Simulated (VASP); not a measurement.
# Rb2PdBr6 (Fm-3m) in VASP: single point with r2SCAN

Aim: the single point of Rb2PdBr6 with r2SCAN.

Everything below comes from runs of VASP 6.6.1. Logs are shortened: lines on timing, memory, paths and dates and some standing lists are left out, and cuts for length are marked.

**1. The cell of the first run**

The structure is cubic, space group Fm-3m (No. 225). The conventional cell has a = 10.480 Å, b = 10.480 Å, c = 10.480 Å, α = 90.00°, β = 90.00°, γ = 90.00°. Within 4.9 Å of Rb (site symmetry -43m) lie 12 Br at 3.71 Å and 4 Pd at 4.54 Å. Within 3.3 Å of Pd (site symmetry m-3m) lie 6 Br at 2.49 Å. Within 3.3 Å of Br (site symmetry 4mm) lie 1 Pd at 2.49 Å.

**2. Single point, r2SCAN**

POSCAR

```
Rb2PdBr6
1.0
    0.0000000000      5.2398172035      5.2398172035
    5.2398172035      0.0000000000      5.2398172035
    5.2398172035      5.2398172035      0.0000000000
Rb Pd Br
2 1 6
Direct
    0.7500000000      0.7500000000      0.7500000000
    0.2500000000      0.2500000000      0.2500000000
    0.0000000000      0.0000000000      0.0000000000
    0.2377079753      0.2377079753      0.7622920247
    0.2377079753      0.7622920247      0.7622920247
    0.7622920247      0.2377079753      0.2377079753
    0.2377079753      0.7622920247      0.2377079753
    0.7622920247      0.2377079753      0.7622920247
    0.7622920247      0.7622920247      0.2377079753
```

INCAR.step1

```
SYSTEM = Rb2PdBr6
ALGO     = Normal         ! electronic algorithm
EDIFF    = 1E-4           ! SCF threshold, eV
ENCUT    = 520            ! plane-wave cutoff, eV
GGA      = PE             ! functional
ISMEAR   = 0              ! smearing method
LASPH    = .True.         ! aspherical terms in the spheres
LCHARG   = .False.        ! write CHGCAR
LREAL    = .False.        ! projectors in reciprocal space
LWAVE    = .True.         ! write WAVECAR
NBANDS   = 45             ! bands
NELM     = 100            ! most SCF steps
PREC     = Accurate       ! precision mode
SIGMA    = 0.02           ! smearing width, eV
```

INCAR.step2

```
SYSTEM = Rb2PdBr6
ALGO     = Normal         ! electronic algorithm
EDIFF    = 1E-6           ! SCF threshold, eV
ENCUT    = 520            ! plane-wave cutoff, eV
ISIF     = 2              ! what is computed and relaxed
ISMEAR   = 0              ! smearing method
ISTART   = 1            
LASPH    = .True.         ! aspherical terms in the spheres
LCHARG   = .False.        ! write CHGCAR
LMIXTAU  = .True.       
LREAL    = .False.        ! projectors in reciprocal space
LWAVE    = .False.        ! write WAVECAR
METAGGA  = R2SCAN         ! meta-GGA
NBANDS   = 45             ! bands
NELM     = 100            ! most SCF steps
PREC     = Accurate       ! precision mode
SIGMA    = 0.02           ! smearing width, eV
```

KPOINTS

```
k-points
0
Gamma
  6 6 6
  0 0 0
```

Potentials or basis: VASP PAW PBE potentials, release 64 (Rb_sv, Pd, Br).

Started as:

```
cat potpaw_PBE.64/Rb_sv/POTCAR potpaw_PBE.64/Pd/POTCAR potpaw_PBE.64/Br/POTCAR > POTCAR
cp INCAR.step1 INCAR
mpirun -np 1 vasp_std > vasp.out
cp INCAR.step2 INCAR
mpirun -np 1 vasp_std > vasp.out
```

OUTCAR:

```text
SYSTEM = Rb2PdBr6
   EDIFF = 1E-6
   ENCUT = 520
   ISIF = 2
   ISMEAR = 0
   ISTART = 1
   LASPH = .True.
   LREAL = .False.
   METAGGA = R2SCAN
   NELM = 100
   PREC = Accurate

 ion  position               nearest neighbor table
   1  0.750  0.750  0.750-   5 3.71   8 3.71   9 3.71   6 3.71   7 3.71   9 3.71   4 3.71   6 3.71
                             8 3.71   4 3.71   5 3.71   7 3.71   3 4.54   3 4.54   3 4.54   3 4.54
   2  0.250  0.250  0.250-   6 3.71   8 3.71   9 3.71   5 3.71   7 3.71   9 3.71   4 3.71   5 3.71
                             8 3.71   4 3.71   6 3.71   7 3.71   3 4.54   3 4.54   3 4.54   3 4.54
   3  0.000  0.000  0.000-   4 2.49   5 2.49   6 2.49   7 2.49   8 2.49   9 2.49   1 4.54   2 4.54
                             1 4.54   1 4.54   1 4.54   2 4.54   2 4.54   2 4.54
   4  0.238  0.238  0.762-   3 2.49   1 3.71   2 3.71   1 3.71   2 3.71
   5  0.238  0.762  0.762-   3 2.49   1 3.71   1 3.71   2 3.71   2 3.71
   6  0.762  0.238  0.238-   3 2.49   1 3.71   2 3.71   1 3.71   2 3.71
   7  0.238  0.762  0.238-   3 2.49   1 3.71   2 3.71   1 3.71   2 3.71
   8  0.762  0.238  0.762-   3 2.49   1 3.71   1 3.71   2 3.71   2 3.71
   9  0.762  0.762  0.238-   3 2.49   1 3.71   1 3.71   2 3.71   2 3.71

  LATTYP: Found a face centered cubic cell.
 ALAT       =    10.4796344070

  Lattice vectors:

 A1 = (   0.0000000000,   5.2398172035,   5.2398172035)
 A2 = (   5.2398172035,   0.0000000000,   5.2398172035)
 A3 = (   5.2398172035,   5.2398172035,   0.0000000000)

Analysis of symmetry for initial positions (statically):
=====================================================================
 Subroutine PRICEL returns:
 Original cell was already a primitive cell.

 Routine SETGRP: Setting up the symmetry group for a
 face centered cubic supercell.

 Subroutine GETGRP returns: Found 48 space group operations
 (whereof 48 operations were pure point group operations)
 out of a pool of 48 trial point group operations.

The static configuration has the point symmetry O_h .

Analysis of symmetry for dynamics (positions and initial velocities):
=====================================================================
 Subroutine PRICEL returns:
 Original cell was already a primitive cell.

 Routine SETGRP: Setting up the symmetry group for a
 face centered cubic supercell.

 Subroutine GETGRP returns: Found 48 space group operations
 (whereof 48 operations were pure point group operations)
 out of a pool of 48 trial point group operations.

The dynamic configuration has the point symmetry O_h .

 Subroutine INISYM returns: Found 48 space group operations
 (whereof 48 operations are pure point group operations),
 and found     1 'primitive' translations

----------------------------------------------------------------------------------------

                                     Primitive cell

  volume of cell :     287.7255

  direct lattice vectors                    reciprocal lattice vectors
     0.000000000  5.239817204  5.239817204    -0.095423176  0.095423176  0.095423176
     5.239817204  0.000000000  5.239817204     0.095423176 -0.095423176  0.095423176
     5.239817204  5.239817204  0.000000000     0.095423176  0.095423176 -0.095423176

  length of vectors
     7.410220554  7.410220554  7.410220554     0.165277789  0.165277789  0.165277789

  position of ions in fractional coordinates (direct lattice)
     0.750000000  0.750000000  0.750000000
     0.250000000  0.250000000  0.250000000
     0.000000000  0.000000000  0.000000000
     0.237707975  0.237707975  0.762292025
     0.237707975  0.762292025  0.762292025
     0.762292025  0.237707975  0.237707975
     0.237707975  0.762292025  0.237707975
     0.762292025  0.237707975  0.762292025
     0.762292025  0.762292025  0.237707975

  ion indices of the primitive-cell ions
   primitive index   ion index
                 1           1
                 2           2
                 3           3
                 4           4
                 5           5
                 6           6
                 7           7
                 8           8
                 9           9

----------------------------------------------------------------------------------------

 KPOINTS: k-points

Automatic generation of k-mesh.
 Grid dimensions read from file:
 generate k-points for:    6    6    6

 Generating k-lattice:

  Cartesian coordinates                     Fractional coordinates (reciprocal lattice)
    -0.015903863  0.015903863  0.015903863     0.166666667  0.000000000  0.000000000
     0.015903863 -0.015903863  0.015903863     0.000000000  0.166666667  0.000000000
     0.015903863  0.015903863 -0.015903863     0.000000000  0.000000000  0.166666667

  Length of vectors
     0.027546298  0.027546298  0.027546298

  Shift w.r.t. Gamma in fractional coordinates (k-lattice)
     0.000000000  0.000000000  0.000000000

 Subroutine IBZKPT returns following result:
 ===========================================

 Found     16 irreducible k-points:

 Following reciprocal coordinates:
            Coordinates               Weight
  0.000000  0.000000  0.000000      1.000000
  0.166667  0.000000  0.000000      8.000000
  0.333333  0.000000  0.000000      8.000000
  0.500000  0.000000  0.000000      4.000000
  0.166667  0.166667  0.000000      6.000000
  0.333333  0.166667  0.000000     24.000000
[... 8 lines left out ...]
 -0.333333  0.333333  0.166667     24.000000
 -0.333333  0.500000  0.166667     12.000000
   k-points           NKPTS =     16   k-points in BZ     NKDIM =     16   number of bands    NBANDS=     45
   number of dos      NEDOS =    301   number of ions     NIONS =      9
   total plane-waves  NPLWV = 175616
   dimension x,y,z NGX =    56 NGY =   56 NGZ =   56
   dimension x,y,z NGXF=   112 NGYF=  112 NGZF=  112
   ions per type =               2   1   6
   NGX,Y,Z   is equivalent  to a cutoff of  12.56, 12.56, 12.56 a.u.
   NGXF,Y,Z  is equivalent  to a cutoff of  25.13, 25.13, 25.13 a.u.
 SYSTEM =  Rb2PdBr6
   PREC   = accura    normal or accurate (medium, high low for compatibility)
   ISTART =      1    job   : 0-new  1-cont  2-samecut
   ICHARG =      0    charge: 1-file 2-atom 10-const
   ISPIN  =      1    spin polarized calculation?
   LNONCOLLINEAR =      F non collinear calculations
   LSORBIT =      F    spin-orbit coupling
   LASPH  =      T    aspherical Exc in radial PAW
   ENCUT  =  520.0 eV  38.22 Ry    6.18 a.u.  13.78 13.78 13.78*2*pi/ulx,y,z
   NELM   =    100;   NELMIN=  2; NELMDL=  0     # of ELM steps
   EDIFF  = 0.1E-05   stopping-criterion for ELM
   LREAL  =      F    real-space projection
   EDIFFG = 0.1E-04   stopping-criterion for IOM
   NSW    =      0    number of steps for IOM
   IBRION =     -1    ionic relax: 0-MD 1-quasi-New 2-CG
   NFREE  =      0    steps in history (QN), initial steepest desc. (CG)
   ISIF   =      2    stress and relaxation
   ISYM   =      2    0-nonsym 1-usesym 2-fastsym
   POTIM  = 0.5000    time-step for ionic-motion
   TEBEG  =    0.0;   TEEND  =   0.0 temperature during run
   PSTRESS=    0.0 pullay stress
   NELECT =      70.0000    total number of electrons
   NUPDOWN=      -1.0000    fix difference up-down
   EMIN   =  10.00;   EMAX   =-10.00  energy-range for DOS
   EFERMI =   0.00;   METHOD = LEGACY
   ISMEAR =     0;   SIGMA  =   0.02  broadening in eV -4-tet -1-fermi 0-gaus
   EFERMI_NEDOS =   21; number of points for ismear=-14 and -15
   IALGO  =     38    algorithm
   IMIX   =      4    mixing-type and parameters
     AMIX     =   0.40;   BMIX     =  1.00
     AMIX_MAG =   1.60;   BMIX_MAG =  1.00
  volume/ion in A,a.u.               =      31.97       215.74
  Fermi-wavevector in a.u.,A,eV,Ry     =   1.021993  1.931287 14.210881  1.044470
  Thomas-Fermi vector in A             =   2.155648
   LORBIT       =      0    0 simple, 1 ext, 2 COOP (PROOUT), +10 PAW based schemes
   METAGGA = R2SCAN    functional components
   LHFCALC =     F    Hartree Fock is set to
   AEXX    =    0.0000 exact exchange contribution
   IVDW    =     0    specifies the selected vdW correction
   LEPSILON=     F    determine dielectric tensor
   LRPA    =     F    only Hartree local field effects (RPA)
 non-spin polarized calculation
 Gauss-broadening in eV      SIGMA  =   0.02
  energy-cutoff  :      520.00
  volume of cell :      287.73
 maximum number of plane-waves:      7799
   NGX = 27   NGY = 27   NGZ = 27

 number of electron      69.9999991 magnetization

 Free energy of the ion-electron system (eV)
  ---------------------------------------------------
  ext. energy  EPLUGINS =         0.00000000
  ---------------------------------------------------
  free energy    TOTEN  =      -140.71365742 eV

  energy without entropy =     -140.71365742  energy(sigma->0) =     -140.71365742

 E-fermi :  -0.1264     XC(G=0):  -8.6424

 val. band max:       -0.2890081154   @ k =   0.0000   0.0000   0.0000
 cond. band min:       0.4056821809   @ k =   0.5000   0.5000   0.0000
 fundamental gap:      0.6946902963
 Fermi energy:        -0.1264206494

 k-point     1 :       0.0000    0.0000    0.0000
  band No.  band energies     occupation
      1     -25.9755      2.00000
      2     -25.9723      2.00000
      3     -14.8346      2.00000
      4     -14.1779      2.00000
      5     -14.1779      2.00000
      6     -14.1779      2.00000
[... 37 lines left out ...]
     44       7.1893      0.00000
     45       7.1893      0.00000

 k-point     2 :       0.1667    0.0000    0.0000
  band No.  band energies     occupation
      1     -25.9753      2.00000
      2     -25.9725      2.00000
      3     -14.8123      2.00000
      4     -14.2128      2.00000
      5     -14.1703      2.00000
      6     -14.1703      2.00000
[... 37 lines left out ...]
     44       7.4853      0.00000
     45       7.4853      0.00000

 k-point     3 :       0.3333    0.0000    0.0000
  band No.  band energies     occupation
      1     -25.9746      2.00000
      2     -25.9730      2.00000
      3     -14.7586      2.00000
      4     -14.2914      2.00000
      5     -14.1489      2.00000
      6     -14.1489      2.00000
[... 37 lines left out ...]
     44       7.9684      0.00000
     45       7.9684      0.00000

 k-point     4 :       0.5000    0.0000    0.0000
  band No.  band energies     occupation
      1     -25.9738      2.00000
      2     -25.9738      2.00000
      3     -14.7241      2.00000
      4     -14.3382      2.00000
      5     -14.1195      2.00000
      6     -14.1195      2.00000
[... 517 lines left out ...]
     44       8.3135      0.00000
     45       8.3670      0.00000

 k-point    15 :      -0.3333    0.3333    0.1667
  band No.  band energies     occupation
      1     -25.9738      2.00000
      2     -25.9738      2.00000
      3     -14.6992      2.00000
      4     -14.3128      2.00000
      5     -14.1817      2.00000
      6     -14.1796      2.00000
[... 37 lines left out ...]
     44       8.1714      0.00000
     45       8.3830      0.00000

 k-point    16 :      -0.3333    0.5000    0.1667
  band No.  band energies     occupation
      1     -25.9740      2.00000
      2     -25.9735      2.00000
      3     -14.6924      2.00000
      4     -14.2890      2.00000
      5     -14.1972      2.00000
      6     -14.1955      2.00000
[... 37 lines left out ...]
     44       8.3845      0.00000
     45       8.4056      0.00000

------------------------ aborting loop because EDIFF is reached ----------------------------------------

  FORCE on cell =-STRESS in cart. coord.  units (eV):
  Direction    XX          YY          ZZ          XY          YZ          ZX
  --------------------------------------------------------------------------------------
  -------------------------------------------------------------------------------------
  Total       -0.0420266     -0.0420266     -0.0420266     -0.0000000     -0.0000000      0.0000000
  in kB       -0.2340216     -0.2340216     -0.2340216     -0.0000000     -0.0000000      0.0000000
  external PRESSURE =      -0.2340216 kB  Pullay stress =       0.0000000 kB

 VOLUME and BASIS-vectors are now :
 -----------------------------------------------------------------------------
  energy-cutoff  :      520.00
  volume of cell :      287.73
      direct lattice vectors                 reciprocal lattice vectors
     0.000000000  5.239817204  5.239817204    -0.095423176  0.095423176  0.095423176
     5.239817204  0.000000000  5.239817204     0.095423176 -0.095423176  0.095423176
     5.239817204  5.239817204  0.000000000     0.095423176  0.095423176 -0.095423176

 POSITION                                       TOTAL-FORCE (eV/Angst)
 -----------------------------------------------------------------------------------
      7.85973      7.85973      7.85973         0.000000      0.000000      0.000000
      2.61991      2.61991      2.61991         0.000000      0.000000      0.000000
      0.00000      0.00000      0.00000         0.000000      0.000000      0.000000
      5.23982      5.23982      2.49109         0.000000      0.000000     -0.009667
      7.98854      5.23982      5.23982         0.009667      0.000000      0.000000
      2.49109      5.23982      5.23982        -0.009667      0.000000      0.000000
      5.23982      2.49109      5.23982         0.000000     -0.009667      0.000000
      5.23982      7.98854      5.23982         0.000000      0.009667      0.000000
      5.23982      5.23982      7.98854         0.000000      0.000000      0.009667
 -----------------------------------------------------------------------------------
    total drift:                                0.000000      0.000000      0.000000

  FREE ENERGIE OF THE ION-ELECTRON SYSTEM (eV)
  ---------------------------------------------------
  free  energy   TOTEN  =      -140.7136574236 eV

  energy  without entropy=     -140.7136574236  energy(sigma->0) =     -140.71365742
```

It took 11 min on 1 thread of AMD EPYC 9R45 (Zen 5), shared host; peak memory 0.55 GiB.

Results:

| Quantity | Value |
| --- | --- |
| Free energy | -140.7137 eV |
| Pressure | 0.0 GPa |
| Largest force | 0.010 eV/Å |
| Band gap on the k mesh | 0.69 eV (least direct gap 0.72 eV) |

Forces in eV/Å, atoms in the order of the input:
```
Rb   0.000  0.000  0.000
Rb   0.000  0.000  0.000
Pd   0.000  0.000  0.000
Br   0.000  0.000 -0.010
Br   0.010  0.000  0.000
Br  -0.010  0.000  0.000
Br   0.000 -0.010  0.000
Br   0.000  0.010  0.000
Br   0.000  0.000  0.010
```

Caveat: the PAW data sets were made with another functional, which shifts forces and pressure a little. A k mesh can miss the band edges.
